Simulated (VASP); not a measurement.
# MnBr2 (P-3m1) in VASP: further runs

Runs on MnBr2. Level: PBEsol. Tasks: single point.

All numbers are computed with VASP 6.6.1; they aren't measurements. Logs are shortened: lines on timing, memory, paths and dates and some standing lists are left out, and cuts for length are marked.

### Step 1. The cell of the first run

The structure is trigonal, space group P-3m1 (No. 164). The conventional cell has a = 3.820 Å, b = 3.820 Å, c = 6.190 Å, α = 90.00°, β = 90.00°, γ = 120.00°. Within 3.6 Å of Mn (site symmetry -3m) lie 6 Br at 2.69 Å. Within 3.6 Å of Br (site symmetry 3m) lie 3 Mn at 2.69 Å.

### Step 2. Single point, PBEsol, collinear spin, ferromagnetic start

File INCAR:

```
SYSTEM = MnBr2
PREC     = Accurate       ! precision mode
ENCUT    = 520            ! plane-wave cutoff, eV
EDIFF    = 1E-6           ! SCF threshold, eV
ISMEAR   = -1             ! smearing method
SIGMA    = 0.03           ! smearing width, eV
LREAL    = .False.        ! projectors in reciprocal space
LASPH    = .True.         ! aspherical terms in the spheres
NELM     = 150            ! most SCF steps
ALGO     = Normal         ! electronic algorithm
ISIF     = 2              ! what is computed and relaxed
LWAVE    = .False.        ! write WAVECAR
LCHARG   = .False.        ! write CHGCAR
ISPIN    = 2              ! spin polarisation
MAGMOM   = 4 0 0          ! initial moments
LORBIT   = 11             ! projections on sites
NUPDOWN  = 4.0            ! fixed moment
LMAXMIX  = 4              ! l up to which the mixer works
GGA      = PS             ! functional
NBANDS   = 24             ! bands
```

File KPOINTS:

```
regular mesh
0
Gamma
  8 8 4
  0 0 0
```

File POSCAR:

```
MnBr2
1.0
    3.8200000000      0.0000000000      0.0000000000
   -1.9100000000      3.3082170425      0.0000000000
    0.0000000000      0.0000000000      6.1900000000
Mn Br
1 2
Direct
    0.0000000000      0.0000000000      0.0000000000
    0.3333333333      0.6666666667      0.2500000000
    0.6666666667      0.3333333333      0.7500000000
```

Potentials or basis: VASP PAW PBE potentials, release 64 (Mn_pv, Br).

Command:

```sh
cat potpaw_PBE.64/Mn_pv/POTCAR potpaw_PBE.64/Br/POTCAR > POTCAR
mpirun -np 1 vasp_std > vasp.out
```

OUTCAR:

```text
SYSTEM = MnBr2
   PREC = Accurate
   ENCUT = 520
   EDIFF = 1E-6
   ISMEAR = -1
   LREAL = .False.
   LASPH = .True.
   NELM = 150
   ISIF = 2
   ISPIN = 2
   LORBIT = 11
   NUPDOWN = 4.0
   GGA = PS

 ion  position               nearest neighbor table
   1  0.000  0.000  0.000-   2 2.69   3 2.69   3 2.69   2 2.69   3 2.69   2 2.69
   2  0.333  0.667  0.250-   1 2.69   1 2.69   1 2.69
   3  0.667  0.333  0.750-   1 2.69   1 2.69   1 2.69

  LATTYP: Found a hexagonal cell.
 ALAT       =     3.8200000000
 C/A-ratio  =     1.6204188482

  Lattice vectors:

 A1 = (   3.8200000000,   0.0000000000,   0.0000000000)
 A2 = (  -1.9100000000,   3.3082170425,   0.0000000000)
 A3 = (   0.0000000000,   0.0000000000,   6.1900000000)

Analysis of symmetry for initial positions (statically):
=====================================================================
 Subroutine PRICEL returns:
 Original cell was already a primitive cell.

 Routine SETGRP: Setting up the symmetry group for a
 hexagonal supercell.

 Subroutine GETGRP returns: Found 12 space group operations
 (whereof 12 operations were pure point group operations)
 out of a pool of 24 trial point group operations.

The static configuration has the point symmetry D_3d.

Analysis of symmetry for dynamics (positions and initial velocities):
=====================================================================
 Subroutine PRICEL returns:
 Original cell was already a primitive cell.

 Routine SETGRP: Setting up the symmetry group for a
 hexagonal supercell.

 Subroutine GETGRP returns: Found 12 space group operations
 (whereof 12 operations were pure point group operations)
 out of a pool of 24 trial point group operations.

The dynamic configuration has the point symmetry D_3d.

Analysis of structural, dynamic, and magnetic symmetry:
=====================================================================
 Subroutine PRICEL returns:
 Original cell was already a primitive cell.

 Routine SETGRP: Setting up the symmetry group for a
 hexagonal supercell.

 Subroutine GETGRP returns: Found 12 space group operations
 (whereof 12 operations were pure point group operations)
 out of a pool of 24 trial point group operations.

The overall configuration has the point symmetry D_3d.

 Subroutine INISYM returns: Found 12 space group operations
 (whereof 12 operations are pure point group operations),
 and found     1 'primitive' translations

----------------------------------------------------------------------------------------

                                     Primitive cell

  volume of cell :      78.2254

  direct lattice vectors                    reciprocal lattice vectors
     3.820000000  0.000000000  0.000000000     0.261780105  0.151138814  0.000000000
    -1.910000000  3.308217042  0.000000000     0.000000000  0.302277628  0.000000000
     0.000000000  0.000000000  6.190000000     0.000000000  0.000000000  0.161550889

  length of vectors
     3.820000000  3.820000000  6.190000000     0.302277628  0.302277628  0.161550889

  position of ions in fractional coordinates (direct lattice)
     0.000000000  0.000000000  0.000000000
     0.333333333  0.666666667  0.250000000
     0.666666667  0.333333333  0.750000000

  ion indices of the primitive-cell ions
   primitive index   ion index
                 1           1
                 2           2
                 3           3

----------------------------------------------------------------------------------------

 KPOINTS: regular mesh

Automatic generation of k-mesh.
 Grid dimensions read from file:
 generate k-points for:    8    8    4

 Generating k-lattice:

  Cartesian coordinates                     Fractional coordinates (reciprocal lattice)
     0.032722513  0.018892352  0.000000000     0.125000000 -0.000000000  0.000000000
     0.000000000  0.037784703  0.000000000     0.000000000  0.125000000  0.000000000
     0.000000000  0.000000000  0.040387722     0.000000000  0.000000000  0.250000000

  Length of vectors
     0.037784703  0.037784703  0.040387722

  Shift w.r.t. Gamma in fractional coordinates (k-lattice)
     0.000000000  0.000000000  0.000000000

 Subroutine IBZKPT returns following result:
 ===========================================

 Found     35 irreducible k-points:

 Following reciprocal coordinates:
            Coordinates               Weight
  0.000000  0.000000  0.000000      1.000000
  0.125000  0.000000  0.000000      6.000000
  0.250000  0.000000  0.000000      6.000000
  0.375000 -0.000000  0.000000      6.000000
  0.500000  0.000000  0.000000      3.000000
  0.125000  0.125000  0.000000      6.000000
[... 16 lines left out ...]
 -0.125000  0.500000  0.250000     12.000000
  0.250000  0.250000  0.250000     12.000000
 [... further k-points ...]
   k-points           NKPTS =     35   k-points in BZ     NKDIM =     35   number of bands    NBANDS=     24
   number of dos      NEDOS =    301   number of ions     NIONS =      3
   total plane-waves  NPLWV =  37632
   dimension x,y,z NGX =    28 NGY =   28 NGZ =   48
   dimension x,y,z NGXF=    56 NGYF=   56 NGZF=   96
   ions per type =               1   2
   NGX,Y,Z   is equivalent  to a cutoff of  12.19, 12.19, 12.89 a.u.
   NGXF,Y,Z  is equivalent  to a cutoff of  24.37, 24.37, 25.78 a.u.
 SYSTEM =  MnBr2
   PREC   = accura    normal or accurate (medium, high low for compatibility)
   ISTART =      0    job   : 0-new  1-cont  2-samecut
   ICHARG =      2    charge: 1-file 2-atom 10-const
   ISPIN  =      2    spin polarized calculation?
   LNONCOLLINEAR =      F non collinear calculations
   LSORBIT =      F    spin-orbit coupling
   LASPH  =      T    aspherical Exc in radial PAW
   ENCUT  =  520.0 eV  38.22 Ry    6.18 a.u.   7.10  7.10 11.51*2*pi/ulx,y,z
   NELM   =    150;   NELMIN=  2; NELMDL= -5     # of ELM steps
   EDIFF  = 0.1E-05   stopping-criterion for ELM
   LREAL  =      F    real-space projection
   EDIFFG = 0.1E-04   stopping-criterion for IOM
   NSW    =      0    number of steps for IOM
   IBRION =     -1    ionic relax: 0-MD 1-quasi-New 2-CG
   NFREE  =      0    steps in history (QN), initial steepest desc. (CG)
   ISIF   =      2    stress and relaxation
   ISYM   =      2    0-nonsym 1-usesym 2-fastsym
   POTIM  = 0.5000    time-step for ionic-motion
   TEBEG  =    0.0;   TEEND  =   0.0 temperature during run
   PSTRESS=    0.0 pullay stress
   NELECT =      27.0000    total number of electrons
   NUPDOWN=       4.0000    fix difference up-down
   EMIN   =  10.00;   EMAX   =-10.00  energy-range for DOS
   EFERMI =   0.00;   METHOD = LEGACY
   ISMEAR =    -1;   SIGMA  =   0.03  broadening in eV -4-tet -1-fermi 0-gaus
   EFERMI_NEDOS =   21; number of points for ismear=-14 and -15
   IALGO  =     38    algorithm
   IMIX   =      4    mixing-type and parameters
     AMIX     =   0.40;   BMIX     =  1.00
     AMIX_MAG =   1.60;   BMIX_MAG =  1.00
  volume/ion in A,a.u.               =      26.08       175.96
  Fermi-wavevector in a.u.,A,eV,Ry     =   1.148365  2.170096 17.942588  1.318743
  Thomas-Fermi vector in A             =   2.285041
   LORBIT       =     11    0 simple, 1 ext, 2 COOP (PROOUT), +10 PAW based schemes
   GGA     = PS    functional components
   LHFCALC =     F    Hartree Fock is set to
   AEXX    =    0.0000 exact exchange contribution
   IVDW    =     0    specifies the selected vdW correction
   LEPSILON=     F    determine dielectric tensor
   LRPA    =     F    only Hartree local field effects (RPA)
 spin polarized calculation
  energy-cutoff  :      520.00
  volume of cell :       78.23
 maximum number of plane-waves:      2128
   NGX = 15   NGY = 15   NGZ = 23

 number of electron      27.0000012 magnetization       4.0000003

 Free energy of the ion-electron system (eV)
  ---------------------------------------------------
  ext. energy  EPLUGINS =         0.00000000
  ---------------------------------------------------
  free energy    TOTEN  =       -14.72492658 eV

  energy without entropy =      -14.70370012  energy(sigma->0) =      -14.71431335

 E-fermi :   3.7208     XC(G=0):  -9.1705

 val. band max:        3.6575630162   @ k =   0.3750   0.1250   0.0000
 cond. band min:       2.1992206785   @ k =  -0.1250   0.5000   0.2500
 fundamental gap:     -1.4583423378
 Fermi energy:         2.1963054116

 spin component 1

 k-point     1 :       0.0000    0.0000    0.0000
  band No.  band energies     occupation
      1     -46.9683      1.00000
      2     -46.9683      1.00000
      3     -46.8876      1.00000
      4     -13.1830      1.00000
      5     -12.4995      1.00000
      6      -3.0245      1.00000
[... 16 lines left out ...]
     23      12.8658      0.00000
     24      12.8658      0.00000
[... 598 lines left out ...]
      2     -46.9700      1.00000
      3     -46.8871      1.00000
      4     -12.5312      1.00000
      5     -12.3913      1.00000
      6      -2.5270      1.00000
[... 16 lines left out ...]
     23      11.8648      0.00000
     24      13.4848      0.00000

 [... further k-points ...]

 spin component 2

 k-point     1 :       0.0000    0.0000    0.0000
  band No.  band energies     occupation
      1     -42.9967      1.00000
      2     -42.9967      1.00000
      3     -42.9726      1.00000
      4     -13.1328      1.00000
      5     -12.4767      1.00000
      6      -2.7124      1.00000
[... 16 lines left out ...]
     23      13.3839      0.00000
     24      13.3839      0.00000
[... 598 lines left out ...]
      2     -42.9990      1.00000
      3     -42.9718      1.00000
      4     -12.5016      1.00000
      5     -12.3628      1.00000
      6      -2.2236      1.00000
[... 16 lines left out ...]
     23      12.1076      0.00000
     24      13.8993      0.00000

 [... further k-points ...]

------------------------ aborting loop because EDIFF is reached ----------------------------------------

  FORCE on cell =-STRESS in cart. coord.  units (eV):
  Direction    XX          YY          ZZ          XY          YZ          ZX
  --------------------------------------------------------------------------------------
  -------------------------------------------------------------------------------------
  Total       -2.5335442     -2.5335442     -1.9845657      0.0000000      0.0000000      0.0000000
  in kB      -51.8908826    -51.8908826    -40.6469585      0.0000000      0.0000000      0.0000000
  external PRESSURE =     -48.1429079 kB  Pullay stress =       0.0000000 kB

 VOLUME and BASIS-vectors are now :
 -----------------------------------------------------------------------------
  energy-cutoff  :      520.00
  volume of cell :       78.23
      direct lattice vectors                 reciprocal lattice vectors
     3.820000000  0.000000000  0.000000000     0.261780105  0.151138814  0.000000000
    -1.910000000  3.308217042  0.000000000     0.000000000  0.302277628  0.000000000
     0.000000000  0.000000000  6.190000000     0.000000000  0.000000000  0.161550889

 POSITION                                       TOTAL-FORCE (eV/Angst)
 -----------------------------------------------------------------------------------
      0.00000      0.00000      0.00000        -0.000000      0.000000      0.000000
     -0.00000      2.20548      1.54750         0.000000      0.000000     -0.681932
      1.91000      1.10274      4.64250        -0.000000     -0.000000      0.681932
 -----------------------------------------------------------------------------------
    total drift:                               -0.000000     -0.000000     -0.000000

  FREE ENERGIE OF THE ION-ELECTRON SYSTEM (eV)
  ---------------------------------------------------
  free  energy   TOTEN  =       -14.7249265835 eV

  energy  without entropy=      -14.7037001237  energy(sigma->0) =      -14.71431335

 total charge

# of ion       s       p       d       tot
------------------------------------------
    1        0.196   6.140   4.982  11.319
    2        1.608   3.183   0.023   4.814
    3        1.608   3.183   0.023   4.814
--------------------------------------------------
tot          3.413  12.506   5.028  20.947

 magnetization (x)

# of ion       s       p       d       tot
------------------------------------------
    1        0.026   0.021   3.707   3.755
    2        0.005  -0.001   0.004   0.008
    3        0.005  -0.001   0.004   0.008
--------------------------------------------------
tot          0.037   0.019   3.715   3.770
```

Wall time 3.2 min (1 thread of Intel Xeon 8259CL, shared host); peak memory 0.27 GiB.

What came out:

* Free energy: -14.7249 eV
* Pressure: -4.8 GPa
* Largest force: 0.682 eV/Å
* Net moment: 4.00 μB per cell
* Site moments: Mn +3.75; Br +0.01 μB
* Valence electrons inside the program's atomic spheres: Mn 11.32; Br 4.81

Forces in eV/Å, atoms in the order of the input:
```
Mn   0.000  0.000  0.000
Br   0.000  0.000 -0.682
Br   0.000  0.000  0.682
```

Stress tensor (GPa, compression positive):
```
-5.19  0.00  0.00
 0.00 -5.19  0.00
 0.00  0.00 -4.06
```

Caveat: the cell stands under tension; the PAW data sets were made with another functional, which shifts forces and pressure a little; this functional lacks dispersion, which binds the layers, so the pressure and a relaxed spacing across them are unreliable; the total moment is fixed, so each spin has its own Fermi level.

### Step 3. Single point, PBEsol, collinear spin, ferromagnetic start

File INCAR:

```
SYSTEM = MnBr2
PREC = Accurate
ENCUT = 520
EDIFF = 1E-6
ISMEAR = -1
SIGMA = 0.03
LREAL = .FALSE.
LASPH = .TRUE.
NELM = 150
ALGO = Normal
ISIF = 2
LWAVE = .FALSE.
LCHARG = .FALSE.
ISPIN = 2
MAGMOM = 4.5 0 0
LORBIT = 11
NUPDOWN = 4.5
LMAXMIX = 4
GGA = PS
NBANDS = 24
```

File KPOINTS:

```
regular mesh
0
G
  8 8 4
  0 0 0
```

POSCAR is that of step 2.

Potentials or basis: VASP PAW PBE potentials, release 64 (Mn_pv, Br).

Command:

```sh
cat potpaw_PBE.64/Mn_pv/POTCAR potpaw_PBE.64/Br/POTCAR > POTCAR
mpirun -np 1 vasp_std > vasp.out
```

It took 2.9 min on 1 thread of Intel Xeon 8259CL, shared host; peak memory 0.27 GiB.

The run converged. Its results:

| Item | Value |
| --- | --- |
| Free energy | -15.1133 eV |
| Pressure | -3.1 GPa |
| Largest force | 0.530 eV/Å |
| Net moment | 4.50 μB per cell |
| Site moments | Mn +4.11; Br +0.05 μB |
| Valence electrons inside the program's atomic spheres | Mn 11.30; Br 4.83 |

Forces on the atoms (eV/Å):
```
Mn   0.000  0.000  0.000
Br   0.000  0.000 -0.530
Br   0.000  0.000  0.530
```

Stress tensor (GPa, compression positive):
```
-3.34  0.00  0.00
 0.00 -3.34  0.00
 0.00  0.00 -2.75
```

Caveat: the cell stands under tension; the PAW data sets were made with another functional, which shifts forces and pressure a little; this functional lacks dispersion, which binds the layers, so the pressure and a relaxed spacing across them are unreliable; the total moment is fixed, so each spin has its own Fermi level.
